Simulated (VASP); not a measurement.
# LiMg (Pm-3m) in VASP: a series of runs

One crystal, LiMg, is run at these levels: PBE; tasks: single point, relaxation of cell and atoms.

All numbers are computed with VASP 6.6.1; they aren't measurements. Logs are shortened: lines on timing, memory, paths and dates and some standing lists are left out, and cuts for length are marked.

## (1) The crystal as given

Symmetry: Pm-3m, No. 221, cubic system. Conventional cell: a = 3.431 Å, b = 3.431 Å, c = 3.431 Å, α = 90.00°, β = 90.00°, γ = 90.00°. Li (site symmetry m-3m) has 8 Mg at 2.97 Å as nearest neighbours. Mg (site symmetry m-3m) is surrounded by 8 Li at 2.97 Å.

The cell comes from a database or a generator and needn't be the stable form of this composition.

## (2) Single point, PBE

Contents of INCAR:

```
PREC = Accurate
ENCUT = 520
EDIFF = 1E-6
ISMEAR = 0
SIGMA = 0.1
LREAL = False
LASPH = True
NELM = 100
ALGO = Fast
ISIF = 2
LWAVE = False
LCHARG = True
GGA = PE
LELF = True
LVHAR = True
NBANDS = 10
```

Contents of KPOINTS:

```
regular mesh
0
Gamma
  12 12 12
```

Contents of POSCAR:

```
LiMg
1.0
    3.4312815168      0.0000000000      0.0000000000
    0.0000000000      3.4312815168      0.0000000000
    0.0000000000      0.0000000000      3.4312815168
Li Mg
1 1
Direct
    0.0000000000      0.0000000000      0.0000000000
    0.5000000000      0.5000000000      0.5000000000
```

Potentials or basis: VASP PAW PBE potentials, release 64 (Li_sv, Mg).

On the command line:

```console
$ cat potpaw_PBE.64/Li_sv/POTCAR potpaw_PBE.64/Mg/POTCAR > POTCAR
$ mpirun -np 1 vasp_std > vasp.out
```

OUTCAR:

```text
PREC = Accurate
   ENCUT = 520
   EDIFF = 1E-6
   ISMEAR = 0
   LREAL = False
   LASPH = True
   NELM = 100
   ISIF = 2
   GGA = PE

 ion  position               nearest neighbor table
   1  0.000  0.000  0.000-   2 2.97   2 2.97   2 2.97   2 2.97   2 2.97   2 2.97   2 2.97   2 2.97

   2  0.500  0.500  0.500-   1 2.97   1 2.97   1 2.97   1 2.97   1 2.97   1 2.97   1 2.97   1 2.97

  LATTYP: Found a simple cubic cell.
 ALAT       =     3.4312815168

  Lattice vectors:

 A1 = (   3.4312815168,   0.0000000000,   0.0000000000)
 A2 = (   0.0000000000,   3.4312815168,   0.0000000000)
 A3 = (   0.0000000000,   0.0000000000,   3.4312815168)

Analysis of symmetry for initial positions (statically):
=====================================================================
 Subroutine PRICEL returns:
 Original cell was already a primitive cell.

 Routine SETGRP: Setting up the symmetry group for a
 simple cubic supercell.

 Subroutine GETGRP returns: Found 48 space group operations
 (whereof 48 operations were pure point group operations)
 out of a pool of 48 trial point group operations.

The static configuration has the point symmetry O_h .

Analysis of symmetry for dynamics (positions and initial velocities):
=====================================================================
 Subroutine PRICEL returns:
 Original cell was already a primitive cell.

 Routine SETGRP: Setting up the symmetry group for a
 simple cubic supercell.

 Subroutine GETGRP returns: Found 48 space group operations
 (whereof 48 operations were pure point group operations)
 out of a pool of 48 trial point group operations.

The dynamic configuration has the point symmetry O_h .

 Subroutine INISYM returns: Found 48 space group operations
 (whereof 48 operations are pure point group operations),
 and found     1 'primitive' translations

----------------------------------------------------------------------------------------

                                     Primitive cell

  volume of cell :      40.3989

  direct lattice vectors                    reciprocal lattice vectors
     3.431281517  0.000000000  0.000000000     0.291436303  0.000000000  0.000000000
     0.000000000  3.431281517  0.000000000     0.000000000  0.291436303  0.000000000
     0.000000000  0.000000000  3.431281517     0.000000000  0.000000000  0.291436303

  length of vectors
     3.431281517  3.431281517  3.431281517     0.291436303  0.291436303  0.291436303

  position of ions in fractional coordinates (direct lattice)
     0.000000000  0.000000000  0.000000000
     0.500000000  0.500000000  0.500000000

  ion indices of the primitive-cell ions
   primitive index   ion index
                 1           1
                 2           2

----------------------------------------------------------------------------------------

 KPOINTS: regular mesh

Automatic generation of k-mesh.
 Grid dimensions read from file:
 generate k-points for:   12   12   12

 Generating k-lattice:

  Cartesian coordinates                     Fractional coordinates (reciprocal lattice)
     0.024286359  0.000000000  0.000000000     0.083333333  0.000000000  0.000000000
     0.000000000  0.024286359  0.000000000     0.000000000  0.083333333  0.000000000
     0.000000000  0.000000000  0.024286359     0.000000000  0.000000000  0.083333333

  Length of vectors
     0.024286359  0.024286359  0.024286359

  Shift w.r.t. Gamma in fractional coordinates (k-lattice)
     0.000000000  0.000000000  0.000000000

 Subroutine IBZKPT returns following result:
 ===========================================

 Found     84 irreducible k-points:

 Following reciprocal coordinates:
            Coordinates               Weight
  0.000000  0.000000  0.000000      1.000000
  0.083333  0.000000  0.000000      6.000000
  0.166667  0.000000  0.000000      6.000000
  0.250000  0.000000  0.000000      6.000000
  0.333333  0.000000  0.000000      6.000000
  0.416667  0.000000  0.000000      6.000000
[... 16 lines left out ...]
  0.333333  0.333333  0.000000     12.000000
  0.416667  0.333333  0.000000     24.000000
 [... further k-points ...]
   k-points           NKPTS =     84   k-points in BZ     NKDIM =     84   number of bands    NBANDS=     10
   number of dos      NEDOS =    301   number of ions     NIONS =      2
   total plane-waves  NPLWV =  21952
   dimension x,y,z NGX =    28 NGY =   28 NGZ =   28
   dimension x,y,z NGXF=    56 NGYF=   56 NGZF=   56
   ions per type =               1   1
   NGX,Y,Z   is equivalent  to a cutoff of  13.57, 13.57, 13.57 a.u.
   NGXF,Y,Z  is equivalent  to a cutoff of  27.13, 27.13, 27.13 a.u.
 SYSTEM =  unknown system
   PREC   = accura    normal or accurate (medium, high low for compatibility)
   ISTART =      0    job   : 0-new  1-cont  2-samecut
   ICHARG =      2    charge: 1-file 2-atom 10-const
   ISPIN  =      1    spin polarized calculation?
   LNONCOLLINEAR =      F non collinear calculations
   LSORBIT =      F    spin-orbit coupling
   LASPH  =      T    aspherical Exc in radial PAW
   ENCUT  =  520.0 eV  38.22 Ry    6.18 a.u.   6.38  6.38  6.38*2*pi/ulx,y,z
   NELM   =    100;   NELMIN=  2; NELMDL= -5     # of ELM steps
   EDIFF  = 0.1E-05   stopping-criterion for ELM
   LREAL  =      F    real-space projection
   EDIFFG = 0.1E-04   stopping-criterion for IOM
   NSW    =      0    number of steps for IOM
   IBRION =     -1    ionic relax: 0-MD 1-quasi-New 2-CG
   NFREE  =      0    steps in history (QN), initial steepest desc. (CG)
   ISIF   =      2    stress and relaxation
   ISYM   =      2    0-nonsym 1-usesym 2-fastsym
   POTIM  = 0.5000    time-step for ionic-motion
   TEBEG  =    0.0;   TEEND  =   0.0 temperature during run
   PSTRESS=    0.0 pullay stress
   NELECT =       5.0000    total number of electrons
   NUPDOWN=      -1.0000    fix difference up-down
   EMIN   =  10.00;   EMAX   =-10.00  energy-range for DOS
   EFERMI =   0.00;   METHOD = LEGACY
   ISMEAR =     0;   SIGMA  =   0.10  broadening in eV -4-tet -1-fermi 0-gaus
   EFERMI_NEDOS =   21; number of points for ismear=-14 and -15
   IALGO  =     68    algorithm
   IMIX   =      4    mixing-type and parameters
     AMIX     =   0.40;   BMIX     =  1.00
     AMIX_MAG =   1.60;   BMIX_MAG =  1.00
  volume/ion in A,a.u.               =      20.20       136.31
  Fermi-wavevector in a.u.,A,eV,Ry     =   0.815847  1.541726  9.056114  0.665606
  Thomas-Fermi vector in A             =   1.926008
   LORBIT       =      0    0 simple, 1 ext, 2 COOP (PROOUT), +10 PAW based schemes
   GGA     = PE    functional components
   LHFCALC =     F    Hartree Fock is set to
   AEXX    =    0.0000 exact exchange contribution
   IVDW    =     0    specifies the selected vdW correction
   LEPSILON=     F    determine dielectric tensor
   LRPA    =     F    only Hartree local field effects (RPA)
 non-spin polarized calculation
 RMM-DIIS sequential band-by-band and
 Gauss-broadening in eV      SIGMA  =   0.10
  energy-cutoff  :      520.00
  volume of cell :       40.40
 maximum number of plane-waves:      1108
 NGX is ok and might be reduce to    28
   NGX = 13   NGY = 13   NGZ = 13

 number of electron       5.0000000 magnetization

 Free energy of the ion-electron system (eV)
  ---------------------------------------------------
  ext. energy  EPLUGINS =         0.00000000
  ---------------------------------------------------
  free energy    TOTEN  =        -3.53762268 eV

  energy without entropy =       -3.53407407  energy(sigma->0) =       -3.53584837

 E-fermi :   1.8085     XC(G=0):  -8.0471

 val. band max:        1.7815964155   @ k =   0.5000   0.3333   0.3333
 cond. band min:       1.8976280126   @ k =   0.3333   0.3333   0.0000
 fundamental gap:      0.1160315971
 Fermi energy:         1.8084916937

 k-point     1 :       0.0000    0.0000    0.0000
  band No.  band energies     occupation
      1     -44.3180      2.00000
      2      -3.7553      2.00000
      3       6.8647      0.00000
      4       6.8647      0.00000
      5       6.8647      0.00000
      6       7.6776      0.00000
      7       7.6776      0.00000
      8      13.2891      0.00000
      9      17.6570      0.00000
     10      17.6633      0.00000

 k-point     2 :       0.0833    0.0000    0.0000
  band No.  band energies     occupation
      1     -44.3179      2.00000
      2      -3.6777      2.00000
      3       5.5952      0.00000
      4       6.9440      0.00000
      5       6.9440      0.00000
      6       7.7624      0.00000
      7       8.9717      0.00000
      8      13.3935      0.00000
      9      16.4776      0.00000
     10      16.4985      0.00000

 k-point     3 :       0.1667    0.0000    0.0000
  band No.  band energies     occupation
      1     -44.3177      2.00000
      2      -3.4457      2.00000
      3       4.0852      0.00000
      4       7.1816      0.00000
      5       7.1816      0.00000
      6       8.0157      0.00000
      7      10.4617      0.00000
      8      13.7538      0.00000
      9      14.9481      0.00000
     10      14.9481      0.00000

 k-point     4 :       0.2500    0.0000    0.0000
  band No.  band energies     occupation
      1     -44.3172      2.00000
      2      -3.0636      2.00000
      3       2.6843      0.00000
      4       7.5750      0.00000
      5       7.5750      0.00000
      6       8.4322      0.00000
      7      11.5507      0.00000
      8      13.4837      0.00000
      9      13.4837      0.00000
     10      14.3454      0.00000
[... 222 lines left out ...]
 k-point    22 :       0.5000    0.2500    0.0000
  band No.  band energies     occupation
      1     -44.3155      2.00000
      2      -0.7338      2.00000
      3       0.3375      2.00000
      4       5.5038      0.00000
      5       6.0826      0.00000
      6      10.0041      0.00000
      7      11.0688      0.00000
      8      11.9867      0.00000
      9      13.5607      0.00000
     10      16.3695      0.00000

 k-point    23 :       0.3333    0.3333    0.0000
  band No.  band energies     occupation
      1     -44.3155      2.00000
      2      -1.2898      2.00000
      3       1.8976      0.20746
      4       3.5907      0.00000
      5       6.7090      0.00000
      6       9.3930      0.00000
      7      11.7767      0.00000
      8      13.1159      0.00000
      9      13.8038      0.00000
     10      14.0403      0.00000

 k-point    24 :       0.4167    0.3333    0.0000
  band No.  band energies     occupation
      1     -44.3152      2.00000
      2      -0.6341      2.00000
      3       1.2663      2.00000
      4       3.7355      0.00000
      5       5.6385      0.00000
      6      10.0686      0.00000
      7      12.2455      0.00000
      8      12.2724      0.00000
      9      13.7541      0.00000
     10      14.2247      0.00000

 [... further k-points ...]

------------------------ aborting loop because EDIFF is reached ----------------------------------------

  FORCE on cell =-STRESS in cart. coord.  units (eV):
  Direction    XX          YY          ZZ          XY          YZ          ZX
  --------------------------------------------------------------------------------------
  -------------------------------------------------------------------------------------
  Total       -0.0217532     -0.0217532     -0.0217532      0.0000000     -0.0000000      0.0000000
  in kB       -0.8627095     -0.8627095     -0.8627095      0.0000000     -0.0000000      0.0000000
  external PRESSURE =      -0.8627095 kB  Pullay stress =       0.0000000 kB

 VOLUME and BASIS-vectors are now :
 -----------------------------------------------------------------------------
  energy-cutoff  :      520.00
  volume of cell :       40.40
      direct lattice vectors                 reciprocal lattice vectors
     3.431281517  0.000000000  0.000000000     0.291436303  0.000000000  0.000000000
     0.000000000  3.431281517  0.000000000     0.000000000  0.291436303  0.000000000
     0.000000000  0.000000000  3.431281517     0.000000000  0.000000000  0.291436303

 POSITION                                       TOTAL-FORCE (eV/Angst)
 -----------------------------------------------------------------------------------
      0.00000      0.00000      0.00000         0.000000      0.000000      0.000000
      1.71564      1.71564      1.71564         0.000000      0.000000      0.000000
 -----------------------------------------------------------------------------------
    total drift:                               -0.000000     -0.000000     -0.000000

  FREE ENERGIE OF THE ION-ELECTRON SYSTEM (eV)
  ---------------------------------------------------
  free  energy   TOTEN  =        -3.5376226778 eV

  energy  without entropy=       -3.5340740651  energy(sigma->0) =       -3.53584837
```

It took 16 s on 1 thread of Intel Xeon 6975P-C (Granite Rapids), shared host; peak memory 0.17 GiB.

Results:

```
Free energy            : -3.5376 eV
Band gap on the k mesh : none (metal or under the smearing width)
```

Caveat: the cutoff is under 1.25 times the usual one of these potentials, so pressure, stress and relaxed cells hold a basis-set (Pulay) error.

(Part 1 of 2 ends here.)
